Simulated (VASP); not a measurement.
Here is a VASP 6.6.1 calculation.

The input INCAR:

```
  PREC = Accurate
  ENCUT = 520
  EDIFF = 1E-7
  ISMEAR = -1
  SIGMA = 0.05
  LREAL = Auto
  LASPH = True
  NELM = 100
  ALGO = Fast
  ISIF = 2
  LWAVE = False
  LCHARG = False
  GGA = PE
  IVDW = 12
  NELECT = 142.0
  NBANDS = 84
```

File KPOINTS:

```
Automatic mesh
0
Gamma
  2 2 2
```

File POSCAR:

```
Cu3Rh4O8
1.0
   -3.1057500000     -1.7931060000      5.7788830000
    3.1057500000     -1.7931060000      5.7788830000
    0.0000000000      3.5862110000      5.7788830000
Rh O Cu
4 8 3
Direct
    0.5147177170      0.5002606616      0.4908143499
    0.0011499588     -0.0213244838      0.5223130870
    0.0094004235      0.4983322436      0.0083705314
    0.4721833878     -0.0060585828      0.0112684905
    0.0711047710      0.1116424833      0.1506562771
    0.8608624179      0.8995648248      0.8949648114
    0.6048471652      0.5871702755      0.1252613483
    0.3943254100      0.4082350937      0.8766567429
    0.6019754997      0.1068615980      0.6047385535
    0.3778478347      0.9030027893      0.4008411493
    0.1101471048      0.5904175709      0.6281523099
    0.8902392763      0.3781568486      0.4033975418
    0.4858104479      0.4917027444      0.0315053326
    0.5141638810      0.0538563868      0.4245763984
    0.0086160402      0.4691489227      0.5069928182
```

Potentials or basis: VASP PAW PBE potentials, release 64 (Rh_pv, O, Cu).

The run is started by

```console
$ cat potpaw_PBE.64/Rh_pv/POTCAR potpaw_PBE.64/O/POTCAR potpaw_PBE.64/Cu/POTCAR > POTCAR
$ mpirun -np 1 vasp_std > vasp.out
```

Q: What does it give for the band gap on the k mesh?

A: 0.20 eV, indirect (least direct gap 0.30 eV).

Q: What does it give for the dispersion energy per atom?

A: -0.234 eV.

Forces on the atoms (eV/Å):
```
Rh   0.974  2.860 -0.387
Rh   2.692 -0.624 -0.699
Rh   1.019  1.213 -1.580
Rh  -0.516 -1.144  0.895
O   -0.982 -1.602 -0.582
O   -0.690  1.056  0.966
O    0.276 -1.342  0.709
O   -0.802  1.047  0.915
O   -0.104 -0.210 -0.011
O   -1.027 -0.690 -0.418
O   -0.214 -0.709 -1.030
O   -0.533 -0.393  0.577
Cu  -0.188 -0.184 -1.653
Cu   0.014  0.731  0.561
Cu   0.081 -0.010  1.736
```

Caveat: the k mesh is coarse (spacing up to 0.61 Å⁻¹), so the values aren't converged; the cell carries a net charge on a neutralising background, which shifts energy and pressure; the cell is charged against a uniform background, so pressure and absolute levels hang on convention. Expect the measured gap to be larger: semilocal functionals such as PBE lack the derivative discontinuity.

Timing: the PBE+D3(BJ) single point behind this (15 atoms in its input) needed 8 min on one MPI rank of Intel Xeon Platinum 8559C (Emerald Rapids). The host was shared, so the time is rough.
